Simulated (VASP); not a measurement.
# RuRh in VASP: notebook

The runs below take RuRh through single point, molecular dynamics, with PBEsol.

Program: VASP 6.6.1. These are calculated values, not measurements. Logs are shortened: lines on timing, memory, paths and dates and some standing lists are left out, and cuts for length are marked.

## Step 1: The cell of the first run

The typed cell holds 8 atoms: a = 5.419 Å, b = 5.419 Å, c = 4.298 Å, α = 90.00°, β = 90.00°, γ = 120.00°.

## Step 2: Single point, PBEsol

Input file INCAR:

```
PREC = Accurate
ENCUT = 400
EDIFF = 1E-6
ISMEAR = 1
SIGMA = 0.05
LREAL = False
LASPH = True
NELM = 120
ALGO = Normal
ISIF = 2
LWAVE = False
LCHARG = False
GGA = PS
NBANDS = 68
GGA_COMPAT = False
```

Input file KPOINTS:

```
regular mesh
0
Gamma
  2 2 2
```

Input file POSCAR:

```
RuRh
1.0
    5.4188300400      0.0000000000      0.0000000000
   -2.7094150200      4.6928444800      0.0000000000
    0.0000000000      0.0000000000      4.2983681000
Ru Rh
4 4
Direct
   -0.0086386131     -0.0028696881      0.5004392248
    0.0056841454      0.5039753629      0.4970169958
    0.4961338904     -0.0034925513      0.4964046704
    0.5033086120      0.5009364811      0.5049330233
    0.3383183090      0.1744481420      0.0009343081
    0.3370602829      0.6604921627      0.0049500181
    0.8282320602      0.1630742300     -0.0002077533
    0.8331719972      0.6700765417     -0.0044921699
```

Potentials or basis: VASP PAW PBE potentials, release 64 (Ru_pv, Rh_pv).

Command:

```sh
$ cat potpaw_PBE.64/Ru_pv/POTCAR potpaw_PBE.64/Rh_pv/POTCAR > POTCAR
$ mpirun -np 1 vasp_std > vasp.out
```

OUTCAR:

```text
PREC = Accurate
   ENCUT = 400
   EDIFF = 1E-6
   ISMEAR = 1
   LREAL = False
   LASPH = True
   NELM = 120
   ISIF = 2
   GGA = PS

 ion  position               nearest neighbor table
   1  0.991  0.997  0.500-   8 2.62   7 2.64   7 2.65   8 2.66   4 2.67   3 2.68   5 2.69   5 2.70
                             2 2.71   2 2.71   3 2.74   4 2.75
   2  0.006  0.504  0.497-   6 2.63   3 2.66   8 2.67   7 2.67   8 2.68   6 2.68   7 2.69   4 2.71
                             1 2.71   1 2.71   4 2.71   3 2.76
   3  0.496  0.997  0.496-   6 2.64   7 2.64   5 2.65   2 2.66   7 2.67   5 2.68   1 2.68   6 2.70
                             4 2.71   4 2.71   1 2.74   2 2.76
   4  0.503  0.501  0.505-   8 2.62   5 2.63   6 2.64   6 2.64   5 2.65   1 2.67   8 2.68   2 2.71
                             3 2.71   2 2.71   3 2.71   1 2.75
   5  0.338  0.174  0.001-   4 2.63   6 2.64   3 2.65   4 2.65   3 2.68   8 2.68   7 2.69   1 2.69
                             1 2.70   7 2.73   8 2.74   6 2.78
   6  0.337  0.660  0.005-   2 2.63   3 2.64   5 2.64   4 2.64   4 2.64   8 2.66   2 2.68   7 2.69
                             3 2.70   7 2.73   8 2.76   5 2.78
   7  0.828  0.163  1.000-   3 2.64   1 2.64   1 2.65   3 2.67   2 2.67   8 2.69   5 2.69   2 2.69
                             6 2.69   6 2.73   5 2.73   8 2.73
   8  0.833  0.670  0.996-   4 2.62   1 2.62   1 2.66   6 2.66   2 2.67   2 2.68   4 2.68   5 2.68
                             7 2.69   7 2.73   5 2.74   6 2.76

  LATTYP: Found a hexagonal cell.
 ALAT       =     5.4188300400
 C/A-ratio  =     0.7932280711

  Lattice vectors:

 A1 = (   5.4188300400,   0.0000000000,   0.0000000000)
 A2 = (  -2.7094150200,   4.6928444800,   0.0000000000)
 A3 = (   0.0000000000,   0.0000000000,   4.2983681000)

Analysis of symmetry for initial positions (statically):
=====================================================================
 Subroutine PRICEL returns:
 Original cell was already a primitive cell.

 Routine SETGRP: Setting up the symmetry group for a
 hexagonal supercell.

 Subroutine GETGRP returns: Found  1 space group operations
 (whereof  1 operations were pure point group operations)
 out of a pool of 24 trial point group operations.

The static configuration has the point symmetry C_1 .

Analysis of symmetry for dynamics (positions and initial velocities):
=====================================================================
 Subroutine PRICEL returns:
 Original cell was already a primitive cell.

 Routine SETGRP: Setting up the symmetry group for a
 hexagonal supercell.

 Subroutine GETGRP returns: Found  1 space group operations
 (whereof  1 operations were pure point group operations)
 out of a pool of 24 trial point group operations.

The dynamic configuration has the point symmetry C_1 .

 Subroutine INISYM returns: Found  1 space group operations
 (whereof  1 operations are pure point group operations),
 and found     1 'primitive' translations

----------------------------------------------------------------------------------------

                                     Primitive cell

  volume of cell :     109.3063

  direct lattice vectors                    reciprocal lattice vectors
     5.418830040  0.000000000  0.000000000     0.184541680  0.106545189  0.000000000
    -2.709415020  4.692844480  0.000000000     0.000000000  0.213090377  0.000000000
     0.000000000  0.000000000  4.298368100     0.000000000  0.000000000  0.232646432

  length of vectors
     5.418830040  5.418830046  4.298368100     0.213090377  0.213090377  0.232646432

  position of ions in fractional coordinates (direct lattice)
     0.991361387  0.997130312  0.500439225
     0.005684145  0.503975363  0.497016996
     0.496133890  0.996507449  0.496404670
     0.503308612  0.500936481  0.504933023
     0.338318309  0.174448142  0.000934308
     0.337060283  0.660492163  0.004950018
     0.828232060  0.163074230  0.999792247
     0.833171997  0.670076542  0.995507830

  ion indices of the primitive-cell ions
   primitive index   ion index
                 1           1
                 2           2
                 3           3
                 4           4
                 5           5
                 6           6
                 7           7
                 8           8

----------------------------------------------------------------------------------------

 KPOINTS: regular mesh

Automatic generation of k-mesh.
 Grid dimensions read from file:
 generate k-points for:    2    2    2

 Generating k-lattice:

  Cartesian coordinates                     Fractional coordinates (reciprocal lattice)
     0.092270840  0.053272594  0.000000000     0.500000000  0.000000000  0.000000000
     0.000000000  0.106545189  0.000000000     0.000000000  0.500000000  0.000000000
     0.000000000  0.000000000  0.116323216     0.000000000  0.000000000  0.500000000

  Length of vectors
     0.106545189  0.106545189  0.116323216

  Shift w.r.t. Gamma in fractional coordinates (k-lattice)
     0.000000000  0.000000000  0.000000000

 Subroutine IBZKPT returns following result:
 ===========================================

 Found      8 irreducible k-points:

 Following reciprocal coordinates:
            Coordinates               Weight
  0.000000  0.000000  0.000000      1.000000
  0.500000  0.000000  0.000000      1.000000
  0.000000  0.500000  0.000000      1.000000
  0.500000  0.500000  0.000000      1.000000
  0.000000  0.000000  0.500000      1.000000
  0.500000  0.000000  0.500000      1.000000
  0.000000  0.500000  0.500000      1.000000
  0.500000  0.500000  0.500000      1.000000
   k-points           NKPTS =      8   k-points in BZ     NKDIM =      8   number of bands    NBANDS=     68
   number of dos      NEDOS =    301   number of ions     NIONS =      8
   total plane-waves  NPLWV =  36288
   dimension x,y,z NGX =    36 NGY =   36 NGZ =   28
   dimension x,y,z NGXF=    72 NGYF=   72 NGZF=   56
   ions per type =               4   4
   NGX,Y,Z   is equivalent  to a cutoff of  11.04, 11.04, 10.83 a.u.
   NGXF,Y,Z  is equivalent  to a cutoff of  22.09, 22.09, 21.66 a.u.
 SYSTEM =  unknown system
   PREC   = accura    normal or accurate (medium, high low for compatibility)
   ISTART =      0    job   : 0-new  1-cont  2-samecut
   ICHARG =      2    charge: 1-file 2-atom 10-const
   ISPIN  =      1    spin polarized calculation?
   LNONCOLLINEAR =      F non collinear calculations
   LSORBIT =      F    spin-orbit coupling
   LASPH  =      T    aspherical Exc in radial PAW
   ENCUT  =  400.0 eV  29.40 Ry    5.42 a.u.   8.84  8.84  7.01*2*pi/ulx,y,z
   NELM   =    120;   NELMIN=  2; NELMDL= -5     # of ELM steps
   EDIFF  = 0.1E-05   stopping-criterion for ELM
   LREAL  =      F    real-space projection
   EDIFFG = 0.1E-04   stopping-criterion for IOM
   NSW    =      0    number of steps for IOM
   IBRION =     -1    ionic relax: 0-MD 1-quasi-New 2-CG
   NFREE  =      0    steps in history (QN), initial steepest desc. (CG)
   ISIF   =      2    stress and relaxation
   ISYM   =      2    0-nonsym 1-usesym 2-fastsym
   POTIM  = 0.5000    time-step for ionic-motion
   TEBEG  =    0.0;   TEEND  =   0.0 temperature during run
   PSTRESS=    0.0 pullay stress
   NELECT =     116.0000    total number of electrons
   NUPDOWN=      -1.0000    fix difference up-down
   EMIN   =  10.00;   EMAX   =-10.00  energy-range for DOS
   EFERMI =   0.00;   METHOD = LEGACY
   ISMEAR =     1;   SIGMA  =   0.05  broadening in eV -4-tet -1-fermi 0-gaus
   EFERMI_NEDOS =   21; number of points for ismear=-14 and -15
   IALGO  =     38    algorithm
   IMIX   =      4    mixing-type and parameters
     AMIX     =   0.40;   BMIX     =  1.00
     AMIX_MAG =   1.60;   BMIX_MAG =  1.00
  volume/ion in A,a.u.               =      13.66        92.20
  Fermi-wavevector in a.u.,A,eV,Ry     =   1.669856  3.155571 37.938752  2.788420
  Thomas-Fermi vector in A             =   2.755456
   LORBIT       =      0    0 simple, 1 ext, 2 COOP (PROOUT), +10 PAW based schemes
   GGA     = PS    functional components
   LHFCALC =     F    Hartree Fock is set to
   AEXX    =    0.0000 exact exchange contribution
   IVDW    =     0    specifies the selected vdW correction
   LEPSILON=     F    determine dielectric tensor
   LRPA    =     F    only Hartree local field effects (RPA)
 non-spin polarized calculation
 Methfessel and Paxton  Order N= 1 SIGMA  =   0.05
  energy-cutoff  :      400.00
  volume of cell :      109.31
 maximum number of plane-waves:      1996
 NGX is ok and might be reduce to    36
   NGX = 17   NGY = 17   NGZ = 15

 number of electron     116.0000014 magnetization

 Free energy of the ion-electron system (eV)
  ---------------------------------------------------
  ext. energy  EPLUGINS =         0.00000000
  ---------------------------------------------------
  free energy    TOTEN  =       -73.97340482 eV

  energy without entropy =      -73.97501771  energy(sigma->0) =      -73.97394245

 E-fermi :  12.5555     XC(G=0): -14.2390

 val. band max:       12.5368054246   @ k =   0.0000   0.5000   0.5000
 cond. band min:      12.5745426105   @ k =   0.5000   0.0000   0.5000
 fundamental gap:      0.0377371859
 Fermi energy:        12.5554645293

 k-point     1 :       0.0000    0.0000    0.0000
  band No.  band energies     occupation
      1     -34.9144      2.00000
      2     -34.9062      2.00000
      3     -34.8973      2.00000
      4     -34.7466      2.00000
      5     -34.6491      2.00000
      6     -34.6240      2.00000
[... 60 lines left out ...]
     67      15.7259      0.00000
     68      15.7550      0.00000

 k-point     2 :       0.5000    0.0000    0.0000
  band No.  band energies     occupation
      1     -34.8210      2.00000
      2     -34.8099      2.00000
      3     -34.7038      2.00000
      4     -34.6830      2.00000
      5     -34.6672      2.00000
      6     -34.6356      2.00000
[... 415 lines left out ...]
     67      13.7088      0.00000
     68      13.7539      0.00000

 k-point     8 :       0.5000    0.5000    0.5000
  band No.  band energies     occupation
      1     -34.8238      2.00000
      2     -34.8194      2.00000
      3     -34.6988      2.00000
      4     -34.6819      2.00000
      5     -34.6606      2.00000
      6     -34.6487      2.00000
[... 60 lines left out ...]
     67      13.7149      0.00000
     68      13.7261      0.00000

------------------------ aborting loop because EDIFF is reached ----------------------------------------

  FORCE on cell =-STRESS in cart. coord.  units (eV):
  Direction    XX          YY          ZZ          XY          YZ          ZX
  --------------------------------------------------------------------------------------
  -------------------------------------------------------------------------------------
  Total       -7.7469856     -8.9451691     -1.4508705     -0.0116731     -0.1545565      0.0562760
  in kB     -113.5528483   -131.1154420    -21.2663984     -0.1711001     -2.2654404      0.8248751
  external PRESSURE =     -88.6448962 kB  Pullay stress =       0.0000000 kB

 VOLUME and BASIS-vectors are now :
 -----------------------------------------------------------------------------
  energy-cutoff  :      400.00
  volume of cell :      109.31
      direct lattice vectors                 reciprocal lattice vectors
     5.418830040  0.000000000  0.000000000     0.184541680  0.106545189  0.000000000
    -2.709415020  4.692844480  0.000000000     0.000000000  0.213090377  0.000000000
     0.000000000  0.000000000  4.298368100     0.000000000  0.000000000  0.232646432

 POSITION                                       TOTAL-FORCE (eV/Angst)
 -----------------------------------------------------------------------------------
      2.67038      4.67938      2.15107         0.594116      0.015637     -0.068079
     -1.33468      2.36508      2.13636        -0.325710      0.035326      0.015488
     -0.01149      4.67645      2.13373         0.118401     -0.208918      0.176780
      1.37010      2.35082      2.17039        -0.201401      0.347598     -0.178648
      1.36064      0.81866      0.00402        -0.169196     -0.674985     -0.024273
      0.03693      3.09959      0.02128        -0.584718      0.338268     -0.366489
      4.04621      0.76528      4.29748         0.111831      0.425391      0.005727
      2.69930      3.14456      4.27906         0.456677     -0.278318      0.439494
 -----------------------------------------------------------------------------------
    total drift:                                0.000104      0.000191      0.000333

  FREE ENERGIE OF THE ION-ELECTRON SYSTEM (eV)
  ---------------------------------------------------
  free  energy   TOTEN  =       -73.9734048201 eV

  energy  without entropy=      -73.9750177119  energy(sigma->0) =      -73.97394245
```

It took 40 s on 1 thread of AMD EPYC 9R45 (Zen 5), shared host; peak memory 0.16 GiB.

Results:

* Free energy: -73.9734 eV
* Pressure: -8.9 GPa
* Largest force: 0.769 eV/Å
* Band gap on the k mesh: zero (bands 58 and 59 overlap by 1.02 eV)

Forces on the atoms (eV/Å):
```
Ru   0.594  0.016 -0.068
Ru  -0.326  0.035  0.015
Ru   0.118 -0.209  0.177
Ru  -0.201  0.348 -0.179
Rh  -0.169 -0.675 -0.024
Rh  -0.585  0.338 -0.366
Rh   0.112  0.425  0.006
Rh   0.457 -0.278  0.439
```

Stress tensor (GPa, compression positive):
```
-11.36  -0.02   0.08
 -0.02 -13.11  -0.23
  0.08  -0.23  -2.13
```

Caveat: the k points lie up to 0.73 Å⁻¹ apart, too coarse for converged energies and pressures of a metal; the PAW data sets were made with another functional, which shifts forces and pressure a little.

(Continued in part 2 of 2.)
